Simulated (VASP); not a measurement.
# CrIr (P-6m2) in VASP: single point with r2SCAN

Aim: the single point of CrIr with r2SCAN.

Everything below comes from runs of VASP 6.6.1. Logs are shortened: lines on timing, memory, paths and dates and some standing lists are left out, and cuts for length are marked.

## Step 1: The cell of the first run

It takes space group P-6m2 (No. 187, hexagonal). Conventional cell: a = 2.575 Å, b = 2.575 Å, c = 4.055 Å, α = 90.00°, β = 90.00°, γ = 120.00°. Cr (site symmetry -6m2) is surrounded by 6 Ir at 2.51 Å and 6 Cr at 2.58 Å. Ir (site symmetry -6m2) has 6 Cr at 2.51 Å and 6 Ir at 2.58 Å as nearest neighbours.

The cell comes from a database or a generator and needn't be the stable form of this composition.

## Step 2: Single point, r2SCAN (volume scaled by 0.9, no spin polarisation, PAW files)

Contents of POSCAR:

```
CrIr
1.0
    2.5754749372      0.0000000000      0.0000000000
   -1.2877374686      2.2304267224      0.0000000000
    0.0000000000      0.0000000000      4.0548074294
Cr Ir
1 1
Direct
    0.6666666667      0.3333333333      0.0000000000
    0.3333333333      0.6666666667      0.5000000000
```

Contents of INCAR.step1:

```
SYSTEM = CrIr
  PREC = Accurate
  ENCUT = 520
  ISMEAR = -1
  SIGMA = 0.1
  LREAL = .FALSE.
  LASPH = .TRUE.
  NELM = 100
  NBANDS = 18
  GGA = PE
  ALGO = Normal
  EDIFF = 1E-4
  LWAVE = .TRUE.
  LCHARG = .FALSE.
```

Contents of INCAR.step2:

```
SYSTEM = CrIr
  PREC = Accurate
  ENCUT = 520
  EDIFF = 1E-7
  ISMEAR = -1
  SIGMA = 0.1
  LREAL = .FALSE.
  LASPH = .TRUE.
  NELM = 100
  ALGO = Normal
  ISIF = 2
  LWAVE = .FALSE.
  LCHARG = .FALSE.
  METAGGA = R2SCAN
  LMIXTAU = .TRUE.
  NBANDS = 18
  ISTART = 1
```

Contents of KPOINTS:

```
Automatic mesh
0
G
  16 16 9
  0 0 0
```

Potentials or basis: VASP PAW PBE potentials, release 64 (Cr_pv, Ir).

Started as:

```bash
> cat potpaw_PBE.64/Cr_pv/POTCAR potpaw_PBE.64/Ir/POTCAR > POTCAR
> cp INCAR.step1 INCAR
> mpirun -np 1 vasp_std > vasp.out
> cp INCAR.step2 INCAR
> mpirun -np 1 vasp_std > vasp.out
```

OUTCAR:

```text
SYSTEM = CrIr
   PREC = Accurate
   ENCUT = 520
   EDIFF = 1E-7
   ISMEAR = -1
   LREAL = .FALSE.
   LASPH = .TRUE.
   NELM = 100
   ISIF = 2
   METAGGA = R2SCAN
   ISTART = 1

 ion  position               nearest neighbor table
   1  0.667  0.333  0.000-   2 2.51   2 2.51   2 2.51   2 2.51   2 2.51   2 2.51
   2  0.333  0.667  0.500-   1 2.51   1 2.51   1 2.51   1 2.51   1 2.51   1 2.51

  LATTYP: Found a hexagonal cell.
 ALAT       =     2.5754749372
 C/A-ratio  =     1.5743921134

  Lattice vectors:

 A1 = (   2.5754749372,   0.0000000000,   0.0000000000)
 A2 = (  -1.2877374686,   2.2304267224,   0.0000000000)
 A3 = (   0.0000000000,   0.0000000000,   4.0548074294)

Analysis of symmetry for initial positions (statically):
=====================================================================
 Subroutine PRICEL returns:
 Original cell was already a primitive cell.

 Routine SETGRP: Setting up the symmetry group for a
 hexagonal supercell.

 Subroutine GETGRP returns: Found 12 space group operations
 (whereof 12 operations were pure point group operations)
 out of a pool of 24 trial point group operations.

The static configuration has the point symmetry D_3h.

Analysis of symmetry for dynamics (positions and initial velocities):
=====================================================================
 Subroutine PRICEL returns:
 Original cell was already a primitive cell.

 Routine SETGRP: Setting up the symmetry group for a
 hexagonal supercell.

 Subroutine GETGRP returns: Found 12 space group operations
 (whereof 12 operations were pure point group operations)
 out of a pool of 24 trial point group operations.

The dynamic configuration has the point symmetry D_3h.

 Subroutine INISYM returns: Found 12 space group operations
 (whereof 12 operations are pure point group operations),
 and found     1 'primitive' translations

----------------------------------------------------------------------------------------

                                     Primitive cell

  volume of cell :      23.2925

  direct lattice vectors                    reciprocal lattice vectors
     2.575474937  0.000000000  0.000000000     0.388277900  0.224172350  0.000000000
    -1.287737469  2.230426722  0.000000000     0.000000000  0.448344700  0.000000000
     0.000000000  0.000000000  4.054807429     0.000000000  0.000000000  0.246620836

  length of vectors
     2.575474937  2.575474937  4.054807429     0.448344700  0.448344700  0.246620836

  position of ions in fractional coordinates (direct lattice)
     0.666666667  0.333333333  0.000000000
     0.333333333  0.666666667  0.500000000

  ion indices of the primitive-cell ions
   primitive index   ion index
                 1           1
                 2           2

----------------------------------------------------------------------------------------

 KPOINTS: Automatic mesh

Automatic generation of k-mesh.
 Grid dimensions read from file:
 generate k-points for:   16   16    9

 Generating k-lattice:

  Cartesian coordinates                     Fractional coordinates (reciprocal lattice)
     0.024267369  0.014010772  0.000000000     0.062500000  0.000000000  0.000000000
     0.000000000  0.028021544  0.000000000     0.000000000  0.062500000  0.000000000
     0.000000000  0.000000000  0.027402315     0.000000000  0.000000000  0.111111111

  Length of vectors
     0.028021544  0.028021544  0.027402315

  Shift w.r.t. Gamma in fractional coordinates (k-lattice)
     0.000000000  0.000000000  0.000000000

 Subroutine IBZKPT returns following result:
 ===========================================

 Found    150 irreducible k-points:

 Following reciprocal coordinates:
            Coordinates               Weight
  0.000000  0.000000  0.000000      1.000000
  0.062500  0.000000  0.000000      6.000000
  0.125000  0.000000  0.000000      6.000000
  0.187500  0.000000  0.000000      6.000000
  0.250000  0.000000  0.000000      6.000000
  0.312500  0.000000  0.000000      6.000000
[... 16 lines left out ...]
  0.187500  0.187500  0.000000      6.000000
  0.250000  0.187500  0.000000     12.000000
 [... further k-points ...]
   k-points           NKPTS =    150   k-points in BZ     NKDIM =    150   number of bands    NBANDS=     18
   number of dos      NEDOS =    301   number of ions     NIONS =      2
   total plane-waves  NPLWV =  12000
   dimension x,y,z NGX =    20 NGY =   20 NGZ =   30
   dimension x,y,z NGXF=    40 NGYF=   40 NGZF=   60
   ions per type =               1   1
   NGX,Y,Z   is equivalent  to a cutoff of  12.91, 12.91, 12.30 a.u.
   NGXF,Y,Z  is equivalent  to a cutoff of  25.82, 25.82, 24.60 a.u.
 SYSTEM =  CrIr
   PREC   = accura    normal or accurate (medium, high low for compatibility)
   ISTART =      1    job   : 0-new  1-cont  2-samecut
   ICHARG =      0    charge: 1-file 2-atom 10-const
   ISPIN  =      1    spin polarized calculation?
   LNONCOLLINEAR =      F non collinear calculations
   LSORBIT =      F    spin-orbit coupling
   LASPH  =      T    aspherical Exc in radial PAW
   ENCUT  =  520.0 eV  38.22 Ry    6.18 a.u.   4.79  4.79  7.54*2*pi/ulx,y,z
   NELM   =    100;   NELMIN=  2; NELMDL=  0     # of ELM steps
   EDIFF  = 0.1E-06   stopping-criterion for ELM
   LREAL  =      F    real-space projection
   EDIFFG = 0.1E-05   stopping-criterion for IOM
   NSW    =      0    number of steps for IOM
   IBRION =     -1    ionic relax: 0-MD 1-quasi-New 2-CG
   NFREE  =      0    steps in history (QN), initial steepest desc. (CG)
   ISIF   =      2    stress and relaxation
   ISYM   =      2    0-nonsym 1-usesym 2-fastsym
   POTIM  = 0.5000    time-step for ionic-motion
   TEBEG  =    0.0;   TEEND  =   0.0 temperature during run
   PSTRESS=    0.0 pullay stress
   NELECT =      21.0000    total number of electrons
   NUPDOWN=      -1.0000    fix difference up-down
   EMIN   =  10.00;   EMAX   =-10.00  energy-range for DOS
   EFERMI =   0.00;   METHOD = LEGACY
   ISMEAR =    -1;   SIGMA  =   0.10  broadening in eV -4-tet -1-fermi 0-gaus
   EFERMI_NEDOS =   21; number of points for ismear=-14 and -15
   IALGO  =     38    algorithm
   IMIX   =      4    mixing-type and parameters
     AMIX     =   0.40;   BMIX     =  1.00
     AMIX_MAG =   1.60;   BMIX_MAG =  1.00
  volume/ion in A,a.u.               =      11.65        78.59
  Fermi-wavevector in a.u.,A,eV,Ry     =   1.581525  2.988649 34.031186  2.501222
  Thomas-Fermi vector in A             =   2.681587
   LORBIT       =      0    0 simple, 1 ext, 2 COOP (PROOUT), +10 PAW based schemes
   METAGGA = R2SCAN    functional components
   LHFCALC =     F    Hartree Fock is set to
   AEXX    =    0.0000 exact exchange contribution
   IVDW    =     0    specifies the selected vdW correction
   LEPSILON=     F    determine dielectric tensor
   LRPA    =     F    only Hartree local field effects (RPA)
 non-spin polarized calculation
  energy-cutoff  :      520.00
  volume of cell :       23.29
 maximum number of plane-waves:       648
 NGX is ok and might be reduce to    20
   NGX =  9   NGY =  9   NGZ = 15

 number of electron      20.9999994 magnetization

 Free energy of the ion-electron system (eV)
  ---------------------------------------------------
  ext. energy  EPLUGINS =         0.00000000
  ---------------------------------------------------
  free energy    TOTEN  =       -67.10933031 eV

  energy without entropy =      -67.05842074  energy(sigma->0) =      -67.08387553

 E-fermi :  12.0196     XC(G=0): -15.8349

 val. band max:       12.0137424077   @ k =   0.0625   0.0000   0.0000
 cond. band min:      12.0323812228   @ k =   0.1875   0.1875   0.2222
 fundamental gap:      0.0186388151
 Fermi energy:        12.0196127210

 k-point     1 :       0.0000    0.0000    0.0000
  band No.  band energies     occupation
      1     -32.7485      2.00000
      2     -32.2371      2.00000
      3     -32.2370      2.00000
      4       0.7463      2.00000
      5       4.4116      2.00000
      6       7.9184      2.00000
[... 10 lines left out ...]
     17      22.7824      0.00000
     18      28.4483      0.00000

 k-point     2 :       0.0625    0.0000    0.0000
  band No.  band energies     occupation
      1     -32.7456      2.00000
      2     -32.2627      2.00000
      3     -32.2428      2.00000
      4       0.9401      2.00000
      5       4.5291      2.00000
      6       7.7417      2.00000
[... 10 lines left out ...]
     17      22.7574      0.00000
     18      28.7880      0.00000

 k-point     3 :       0.1250    0.0000    0.0000
  band No.  band energies     occupation
      1     -32.7374      2.00000
      2     -32.3354      2.00000
      3     -32.2590      2.00000
      4       1.4933      2.00000
      5       4.8520      2.00000
      6       7.3298      2.00000
[... 10 lines left out ...]
     17      22.6816      0.00000
     18      29.5616      0.00000

 k-point     4 :       0.1875    0.0000    0.0000
  band No.  band energies     occupation
      1     -32.7252      2.00000
      2     -32.4432      2.00000
      3     -32.2833      2.00000
      4       2.3070      2.00000
      5       5.2466      2.00000
      6       6.9842      2.00000
[... 375 lines left out ...]
      4       3.9969      2.00000
      5       5.2418      2.00000
      6       6.6839      2.00000
[... 10 lines left out ...]
     17      23.5924      0.00000
     18      24.8897      0.00000

 k-point    23 :       0.1875    0.1875    0.0000
  band No.  band energies     occupation
      1     -32.6926      2.00000
      2     -32.6736      2.00000
      3     -32.3961      2.00000
      4       4.6845      2.00000
      5       5.7488      2.00000
      6       6.3357      2.00000
[... 10 lines left out ...]
     17      22.4956      0.00000
     18      25.3609      0.00000

 k-point    24 :       0.2500    0.1875    0.0000
  band No.  band energies     occupation
      1     -32.7418      2.00000
      2     -32.6811      2.00000
      3     -32.4472      2.00000
      4       5.1011      2.00000
      5       5.8750      2.00000
      6       6.0327      2.00000
[... 10 lines left out ...]
     17      23.3883      0.00000
     18      23.4232      0.00000

 [... further k-points ...]

------------------------ aborting loop because EDIFF is reached ----------------------------------------

  FORCE on cell =-STRESS in cart. coord.  units (eV):
  Direction    XX          YY          ZZ          XY          YZ          ZX
  --------------------------------------------------------------------------------------
  -------------------------------------------------------------------------------------
  Total        6.6784175      6.6784175      6.4433970      0.0000000      0.0000000      0.0000000
  in kB      459.3763458    459.3763458    443.2104120      0.0000000      0.0000000      0.0000000
  external PRESSURE =     453.9877012 kB  Pullay stress =       0.0000000 kB

 VOLUME and BASIS-vectors are now :
 -----------------------------------------------------------------------------
  energy-cutoff  :      520.00
  volume of cell :       23.29
      direct lattice vectors                 reciprocal lattice vectors
     2.575474937  0.000000000  0.000000000     0.388277900  0.224172350  0.000000000
    -1.287737469  2.230426722  0.000000000     0.000000000  0.448344700  0.000000000
     0.000000000  0.000000000  4.054807429     0.000000000  0.000000000  0.246620836

 POSITION                                       TOTAL-FORCE (eV/Angst)
 -----------------------------------------------------------------------------------
      1.28774      0.74348      0.00000        -0.000000      0.000000      0.000000
     -0.00000      1.48695      2.02740         0.000000     -0.000000      0.000000
 -----------------------------------------------------------------------------------
    total drift:                                0.000001     -0.000001      0.000000

  FREE ENERGIE OF THE ION-ELECTRON SYSTEM (eV)
  ---------------------------------------------------
  free  energy   TOTEN  =       -67.1093303131 eV

  energy  without entropy=      -67.0584207401  energy(sigma->0) =      -67.08387553
```

It took 5.2 min on 1 thread of AMD EPYC 7R43 (Zen 3), shared host; peak memory 0.16 GiB.

What came out:

- Free energy: -67.1093 eV
- Pressure: 45.4 GPa
- Band gap on the k mesh: none (metal or under the smearing width)

Caveat: so large a pressure means that the cell lies far from this level's equilibrium, or that cutoff or potentials fall short; the potentials were made for another functional, which shifts forces and pressure.
